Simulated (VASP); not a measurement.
# Mg3Zr (Pm-3m) in VASP: notebook

The runs below take Mg3Zr through single point, with BLYP, PBEsol, LDA.

All numbers are computed with VASP 6.6.1; they aren't measurements. Logs are shortened: lines on timing, memory, paths and dates and some standing lists are left out, and cuts for length are marked.

**1. The cell of the first run**

It takes space group Pm-3m (No. 221, cubic). The conventional cell has a = 4.442 Å, b = 4.442 Å, c = 4.442 Å, α = 90.00°, β = 90.00°, γ = 90.00°. Within 4.1 Å of Mg (site symmetry 4/mmm) lie 8 Mg at 3.14 Å and 4 Zr at 3.14 Å. Zr (site symmetry m-3m) has 12 Mg at 3.14 Å within 4.1 Å.

**2. Single point, BLYP**

File INCAR:

```
SYSTEM = Mg3Zr
  PREC = Accurate
  ENCUT = 600
  EDIFF = 1E-6
  ISMEAR = -1
  SIGMA = 0.05
  LREAL = .FALSE.
  LASPH = .TRUE.
  NELM = 120
  ALGO = Normal
  ISIF = 2
  LWAVE = .FALSE.
  LCHARG = .TRUE.
  GGA = B5
  ALDAX = 1.0
  AGGAX = 1.0
  AGGAC = 1.0
  ALDAC = 0.0
  LELF = .TRUE.
  LVHAR = .TRUE.
  NBANDS = 17
  GGA_COMPAT = .FALSE.
```

File KPOINTS:

```
Automatic mesh
0
G
  5 5 5
  0 0 0
```

File POSCAR:

```
Mg3Zr
1.0
    4.4422052300      0.0000000000      0.0000000000
    0.0000000000      4.4422052300      0.0000000000
    0.0000000000      0.0000000000      4.4422052300
Mg Zr
3 1
Direct
    0.5000000000      0.5000000000      0.0000000000
    0.5000000000      0.0000000000      0.5000000000
    0.0000000000      0.5000000000      0.5000000000
    0.0000000000      0.0000000000      0.0000000000
```

Potentials or basis: VASP PAW PBE potentials, release 64 (Mg, Zr_sv).

Run with:

```bash
$ cat potpaw_PBE.64/Mg/POTCAR potpaw_PBE.64/Zr_sv/POTCAR > POTCAR
$ mpirun -np 1 vasp_std > vasp.out
```

OUTCAR:

```text
SYSTEM = Mg3Zr
   PREC = Accurate
   ENCUT = 600
   EDIFF = 1E-6
   ISMEAR = -1
   LREAL = .FALSE.
   LASPH = .TRUE.
   NELM = 120
   ISIF = 2
   GGA = B5

 ion  position               nearest neighbor table
   1  0.500  0.500  0.000-   2 3.14   3 3.14   4 3.14   2 3.14   3 3.14   2 3.14   4 3.14   2 3.14
                             3 3.14   4 3.14   3 3.14   4 3.14
   2  0.500  0.000  0.500-   1 3.14   3 3.14   4 3.14   1 3.14   4 3.14   1 3.14   3 3.14   1 3.14
                             3 3.14   4 3.14   4 3.14   3 3.14
   3  0.000  0.500  0.500-   1 3.14   2 3.14   4 3.14   1 3.14   4 3.14   2 3.14   4 3.14   4 3.14
                             1 3.14   2 3.14   1 3.14   2 3.14
   4  0.000  0.000  0.000-   1 3.14   2 3.14   3 3.14   2 3.14   3 3.14   1 3.14   3 3.14   3 3.14
                             1 3.14   2 3.14   2 3.14   1 3.14

  LATTYP: Found a simple cubic cell.
 ALAT       =     4.4422052300

  Lattice vectors:

 A1 = (   4.4422052300,   0.0000000000,   0.0000000000)
 A2 = (   0.0000000000,   4.4422052300,   0.0000000000)
 A3 = (   0.0000000000,   0.0000000000,   4.4422052300)

Analysis of symmetry for initial positions (statically):
=====================================================================
 Subroutine PRICEL returns:
 Original cell was already a primitive cell.

 Routine SETGRP: Setting up the symmetry group for a
 simple cubic supercell.

 Subroutine GETGRP returns: Found 48 space group operations
 (whereof 48 operations were pure point group operations)
 out of a pool of 48 trial point group operations.

The static configuration has the point symmetry O_h .

Analysis of symmetry for dynamics (positions and initial velocities):
=====================================================================
 Subroutine PRICEL returns:
 Original cell was already a primitive cell.

 Routine SETGRP: Setting up the symmetry group for a
 simple cubic supercell.

 Subroutine GETGRP returns: Found 48 space group operations
 (whereof 48 operations were pure point group operations)
 out of a pool of 48 trial point group operations.

The dynamic configuration has the point symmetry O_h .

 Subroutine INISYM returns: Found 48 space group operations
 (whereof 48 operations are pure point group operations),
 and found     1 'primitive' translations

----------------------------------------------------------------------------------------

                                     Primitive cell

  volume of cell :      87.6589

  direct lattice vectors                    reciprocal lattice vectors
     4.442205230  0.000000000  0.000000000     0.225113417  0.000000000  0.000000000
     0.000000000  4.442205230  0.000000000     0.000000000  0.225113417  0.000000000
     0.000000000  0.000000000  4.442205230     0.000000000  0.000000000  0.225113417

  length of vectors
     4.442205230  4.442205230  4.442205230     0.225113417  0.225113417  0.225113417

  position of ions in fractional coordinates (direct lattice)
     0.500000000  0.500000000  0.000000000
     0.500000000  0.000000000  0.500000000
     0.000000000  0.500000000  0.500000000
     0.000000000  0.000000000  0.000000000

  ion indices of the primitive-cell ions
   primitive index   ion index
                 1           1
                 2           2
                 3           3
                 4           4

----------------------------------------------------------------------------------------

 KPOINTS: Automatic mesh

Automatic generation of k-mesh.
 Grid dimensions read from file:
 generate k-points for:    5    5    5

 Generating k-lattice:

  Cartesian coordinates                     Fractional coordinates (reciprocal lattice)
     0.045022683  0.000000000  0.000000000     0.200000000  0.000000000  0.000000000
     0.000000000  0.045022683  0.000000000     0.000000000  0.200000000  0.000000000
     0.000000000  0.000000000  0.045022683     0.000000000  0.000000000  0.200000000

  Length of vectors
     0.045022683  0.045022683  0.045022683

  Shift w.r.t. Gamma in fractional coordinates (k-lattice)
     0.000000000  0.000000000  0.000000000

 Subroutine IBZKPT returns following result:
 ===========================================

 Found     10 irreducible k-points:

 Following reciprocal coordinates:
            Coordinates               Weight
  0.000000  0.000000  0.000000      1.000000
  0.200000  0.000000  0.000000      6.000000
  0.400000  0.000000  0.000000      6.000000
  0.200000  0.200000  0.000000     12.000000
  0.400000  0.200000  0.000000     24.000000
  0.400000  0.400000  0.000000     12.000000
  0.200000  0.200000  0.200000      8.000000
  0.400000  0.200000  0.200000     24.000000
  0.400000  0.400000  0.200000     24.000000
  0.400000  0.400000  0.400000      8.000000
   k-points           NKPTS =     10   k-points in BZ     NKDIM =     10   number of bands    NBANDS=     17
   number of dos      NEDOS =    301   number of ions     NIONS =      4
   total plane-waves  NPLWV =  46656
   dimension x,y,z NGX =    36 NGY =   36 NGZ =   36
   dimension x,y,z NGXF=    72 NGYF=   72 NGZF=   72
   ions per type =               3   1
   NGX,Y,Z   is equivalent  to a cutoff of  13.47, 13.47, 13.47 a.u.
   NGXF,Y,Z  is equivalent  to a cutoff of  26.95, 26.95, 26.95 a.u.
 SYSTEM =  Mg3Zr
   PREC   = accura    normal or accurate (medium, high low for compatibility)
   ISTART =      0    job   : 0-new  1-cont  2-samecut
   ICHARG =      2    charge: 1-file 2-atom 10-const
   ISPIN  =      1    spin polarized calculation?
   LNONCOLLINEAR =      F non collinear calculations
   LSORBIT =      F    spin-orbit coupling
   LASPH  =      T    aspherical Exc in radial PAW
   ENCUT  =  600.0 eV  44.10 Ry    6.64 a.u.   8.87  8.87  8.87*2*pi/ulx,y,z
   NELM   =    120;   NELMIN=  2; NELMDL= -5     # of ELM steps
   EDIFF  = 0.1E-05   stopping-criterion for ELM
   LREAL  =      F    real-space projection
   EDIFFG = 0.1E-04   stopping-criterion for IOM
   NSW    =      0    number of steps for IOM
   IBRION =     -1    ionic relax: 0-MD 1-quasi-New 2-CG
   NFREE  =      0    steps in history (QN), initial steepest desc. (CG)
   ISIF   =      2    stress and relaxation
   ISYM   =      2    0-nonsym 1-usesym 2-fastsym
   POTIM  = 0.5000    time-step for ionic-motion
   TEBEG  =    0.0;   TEEND  =   0.0 temperature during run
   PSTRESS=    0.0 pullay stress
   NELECT =      18.0000    total number of electrons
   NUPDOWN=      -1.0000    fix difference up-down
   EMIN   =  10.00;   EMAX   =-10.00  energy-range for DOS
   EFERMI =   0.00;   METHOD = LEGACY
   ISMEAR =    -1;   SIGMA  =   0.05  broadening in eV -4-tet -1-fermi 0-gaus
   EFERMI_NEDOS =   21; number of points for ismear=-14 and -15
   IALGO  =     38    algorithm
   IMIX   =      4    mixing-type and parameters
     AMIX     =   0.40;   BMIX     =  1.00
     AMIX_MAG =   1.60;   BMIX_MAG =  1.00
  volume/ion in A,a.u.               =      21.91       147.89
  Fermi-wavevector in a.u.,A,eV,Ry     =   0.965829  1.825153 12.691872  0.932826
  Thomas-Fermi vector in A             =   2.095579
   LORBIT       =      0    0 simple, 1 ext, 2 COOP (PROOUT), +10 PAW based schemes
   GGA     = B5    functional components
   LHFCALC =     F    Hartree Fock is set to
   AEXX    =    0.0000 exact exchange contribution
   IVDW    =     0    specifies the selected vdW correction
   LEPSILON=     F    determine dielectric tensor
   LRPA    =     F    only Hartree local field effects (RPA)
 non-spin polarized calculation
  energy-cutoff  :      600.00
  volume of cell :       87.66
 maximum number of plane-waves:      2945
 NGX is ok and might be reduce to    36
   NGX = 17   NGY = 17   NGZ = 17

 number of electron      18.0000001 magnetization

 Free energy of the ion-electron system (eV)
  ---------------------------------------------------
  ext. energy  EPLUGINS =         0.00000000
  ---------------------------------------------------
  free energy    TOTEN  =        -9.49441016 eV

  energy without entropy =       -9.45443847  energy(sigma->0) =       -9.47442432

 E-fermi :   4.6093     XC(G=0):  -8.8789

 val. band max:        4.5382098259   @ k =   0.4000   0.4000   0.2000
 cond. band min:       4.6734142363   @ k =   0.4000   0.2000   0.2000
 fundamental gap:      0.1352044103
 Fermi energy:         4.6092702653

 k-point     1 :       0.0000    0.0000    0.0000
  band No.  band energies     occupation
      1     -44.2083      2.00000
      2     -22.3274      2.00000
      3     -22.3274      2.00000
      4     -22.3274      2.00000
      5      -1.7789      2.00000
      6       3.4261      2.00000
[... 9 lines left out ...]
     16      10.8882      0.00000
     17      11.7132      0.00000

 k-point     2 :       0.2000    0.0000    0.0000
  band No.  band energies     occupation
      1     -44.2081      2.00000
      2     -22.3340      2.00000
      3     -22.3270      2.00000
      4     -22.3270      2.00000
      5      -1.4461      2.00000
      6       2.6668      2.00000
[... 9 lines left out ...]
     16      11.3138      0.00000
     17      11.3140      0.00000

 k-point     3 :       0.4000    0.0000    0.0000
  band No.  band energies     occupation
      1     -44.2078      2.00000
      2     -22.3445      2.00000
      3     -22.3263      2.00000
      4     -22.3263      2.00000
      5      -0.4864      2.00000
      6       0.9879      2.00000
[... 9 lines left out ...]
     16       9.9863      0.00000
     17       9.9863      0.00000

 k-point     4 :       0.2000    0.2000    0.0000
  band No.  band energies     occupation
      1     -44.2079      2.00000
      2     -22.3337      2.00000
      3     -22.3332      2.00000
      4     -22.3266      2.00000
      5      -1.1212      2.00000
      6       2.8607      2.00000
[... 9 lines left out ...]
     16      10.9147      0.00000
     17      11.1135      0.00000

 k-point     5 :       0.4000    0.2000    0.0000
  band No.  band energies     occupation
      1     -44.2076      2.00000
      2     -22.3438      2.00000
      3     -22.3326      2.00000
      4     -22.3259      2.00000
      5      -0.1899      2.00000
      6       1.2511      2.00000
[... 9 lines left out ...]
     16       9.5048      0.00000
     17      10.9792      0.00000

 k-point     6 :       0.4000    0.4000    0.0000
  band No.  band energies     occupation
      1     -44.2073      2.00000
      2     -22.3427      2.00000
      3     -22.3425      2.00000
      4     -22.3253      2.00000
      5       0.6015      2.00000
      6       1.7901      2.00000
[... 9 lines left out ...]
     16       9.8729      0.00000
     17      10.0760      0.00000

 k-point     7 :       0.2000    0.2000    0.2000
  band No.  band energies     occupation
      1     -44.2077      2.00000
      2     -22.3334      2.00000
      3     -22.3327      2.00000
      4     -22.3327      2.00000
      5      -0.8046      2.00000
      6       2.9952      2.00000
[... 9 lines left out ...]
     16      10.1248      0.00000
     17      10.7241      0.00000

 k-point     8 :       0.4000    0.2000    0.2000
  band No.  band energies     occupation
      1     -44.2074      2.00000
      2     -22.3431      2.00000
      3     -22.3323      2.00000
      4     -22.3318      2.00000
      5       0.0957      2.00000
      6       1.5195      2.00000
[... 9 lines left out ...]
     16       9.9259      0.00000
     17      11.2951      0.00000

 k-point     9 :       0.4000    0.4000    0.2000
  band No.  band energies     occupation
      1     -44.2071      2.00000
      2     -22.3420      2.00000
      3     -22.3418      2.00000
      4     -22.3312      2.00000
      5       0.8597      2.00000
      6       2.1068      2.00000
[... 9 lines left out ...]
     16       9.6877      0.00000
     17      10.1848      0.00000

 k-point    10 :       0.4000    0.4000    0.4000
  band No.  band energies     occupation
      1     -44.2069      2.00000
      2     -22.3409      2.00000
      3     -22.3406      2.00000
      4     -22.3406      2.00000
      5       1.5495      2.00000
      6       2.5086      2.00000
[... 9 lines left out ...]
     16       9.1544      0.00000
     17       9.4344      0.00000

------------------------ aborting loop because EDIFF is reached ----------------------------------------

  FORCE on cell =-STRESS in cart. coord.  units (eV):
  Direction    XX          YY          ZZ          XY          YZ          ZX
  --------------------------------------------------------------------------------------
  -------------------------------------------------------------------------------------
  Total        0.9098696      0.9098696      0.9098696      0.0000000      0.0000000     -0.0000000
  in kB       16.6300620     16.6300620     16.6300620      0.0000000      0.0000000     -0.0000000
  external PRESSURE =      16.6300620 kB  Pullay stress =       0.0000000 kB

 VOLUME and BASIS-vectors are now :
 -----------------------------------------------------------------------------
  energy-cutoff  :      600.00
  volume of cell :       87.66
      direct lattice vectors                 reciprocal lattice vectors
     4.442205230  0.000000000  0.000000000     0.225113417  0.000000000  0.000000000
     0.000000000  4.442205230  0.000000000     0.000000000  0.225113417  0.000000000
     0.000000000  0.000000000  4.442205230     0.000000000  0.000000000  0.225113417

 POSITION                                       TOTAL-FORCE (eV/Angst)
 -----------------------------------------------------------------------------------
      2.22110      2.22110      0.00000         0.000000      0.000000      0.000000
      2.22110      0.00000      2.22110         0.000000      0.000000      0.000000
      0.00000      2.22110      2.22110         0.000000      0.000000      0.000000
      0.00000      0.00000      0.00000         0.000000      0.000000      0.000000
 -----------------------------------------------------------------------------------
    total drift:                                0.000000     -0.000000     -0.000000

  FREE ENERGIE OF THE ION-ELECTRON SYSTEM (eV)
  ---------------------------------------------------
  free  energy   TOTEN  =        -9.4944101601 eV

  energy  without entropy=       -9.4544384745  energy(sigma->0) =       -9.47442432
```

It took 70 s on 1 thread of Intel Xeon 8259CL, shared host; peak memory 0.21 GiB.

Results:

```
Free energy            : -9.4944 eV
Pressure               : 1.7 GPa
Band gap on the k mesh : zero (band 9 reaches 5.43 eV, above the bottom of band 10 at 4.16 eV)
```

Levels at points of the mesh, in eV from the Fermi level:
```
           k point  band 6  band 7  band 8  band 9  band 10  band 11
(0.00, 0.00, 0.00)   -1.18   -1.18    0.82    0.82     0.82     1.04
```

Caveat: the PAW data sets were made with another functional, which shifts forces and pressure a little.

**3. Single point, PBEsol**

INCAR, as its differences from that of step 2:

```diff
@@ -13,7 +13,3 @@
   LCHARG = .TRUE.
-  GGA = B5
-  ALDAX = 1.0
-  AGGAX = 1.0
-  AGGAC = 1.0
-  ALDAC = 0.0
+  GGA = PS
   LELF = .TRUE.
```

File KPOINTS:

```
regular mesh
0
G
  5 5 5
  0 0 0
```

POSCAR is that of step 2.

Potentials or basis: VASP PAW PBE potentials, release 64 (Mg, Zr_sv).

Run with:

```bash
$ cat potpaw_PBE.64/Mg/POTCAR potpaw_PBE.64/Zr_sv/POTCAR > POTCAR
$ mpirun -np 1 vasp_std > vasp.out
```

Run time: 38 s. Hardware: 1 thread of Intel Xeon 8259CL, shared host; peak memory 0.21 GiB.

Results (log left out):

```
Free energy            : -14.0362 eV
Pressure               : -0.8 GPa
Band gap on the k mesh : zero (band 9 reaches 4.86 eV, above the bottom of band 10 at 3.56 eV)
```

Levels at points of the mesh, in eV from the Fermi level:
```csv
k point,band 6,band 7,band 8,band 9,band 10,band 11
"(0.00, 0.00, 0.00)",-1.20,-1.20,0.79,0.79,0.79,1.06
```

Caveat: the PAW data sets were made with another functional, which shifts forces and pressure a little.

**4. Single point, LDA**

File INCAR:

```
PREC = Accurate
ENCUT = 600
EDIFF = 1E-6
ISMEAR = -1
SIGMA = 0.05
LREAL = F
LASPH = T
NELM = 120
ALGO = Normal
ISIF = 2
LWAVE = F
LCHARG = T
LELF = T
LVHAR = T
NBANDS = 17
GGA_COMPAT = F
```

File KPOINTS:

```
regular mesh
0
Gamma
  5 5 5
```

POSCAR is that of step 3.

Potentials or basis: VASP PAW LDA potentials, release 64 (Mg, Zr_sv).

Run with:

```bash
$ cat potpaw_LDA.64/Mg/POTCAR potpaw_LDA.64/Zr_sv/POTCAR > POTCAR
$ mpirun -np 1 vasp_std > vasp.out
```

Wall time 32 s (1 thread of Intel Xeon 8259CL, shared host); peak memory 0.18 GiB.

Results (log left out):

```
Free energy            : -14.6469 eV
Pressure               : -3.1 GPa
Band gap on the k mesh : zero (band 9 reaches 4.77 eV, above the bottom of band 10 at 3.48 eV)
```

Levels at points of the mesh, in eV from the Fermi level:
```
           k point  band 5  band 6  band 7  band 8  band 9  band 10  band 11  band 12
(0.00, 0.00, 0.00)   -6.41   -1.20   -1.20    0.81    0.81     0.81     1.05     1.05
```

**5. The runs side by side**

```csv
level,potentials or basis,gap on the mesh (eV),pressure (GPa)
BLYP,"VASP PAW PBE potentials, release 64 (Mg, Zr_sv)",none,1.7
PBEsol,"VASP PAW PBE potentials, release 64 (Mg, Zr_sv)",none,-0.8
LDA,"VASP PAW LDA potentials, release 64 (Mg, Zr_sv)",none,-3.1
```

Alike in all rows: task single point; no spin polarisation; cell as given; k mesh 5 × 5 × 5; cutoff (eV) 600; smearing fermi-dirac 0.05 eV.

Caveats: the PAW data sets were made with another functional, which shifts forces and pressure a little (some runs).

Absolute energies hang on the potentials; compare differences alone.
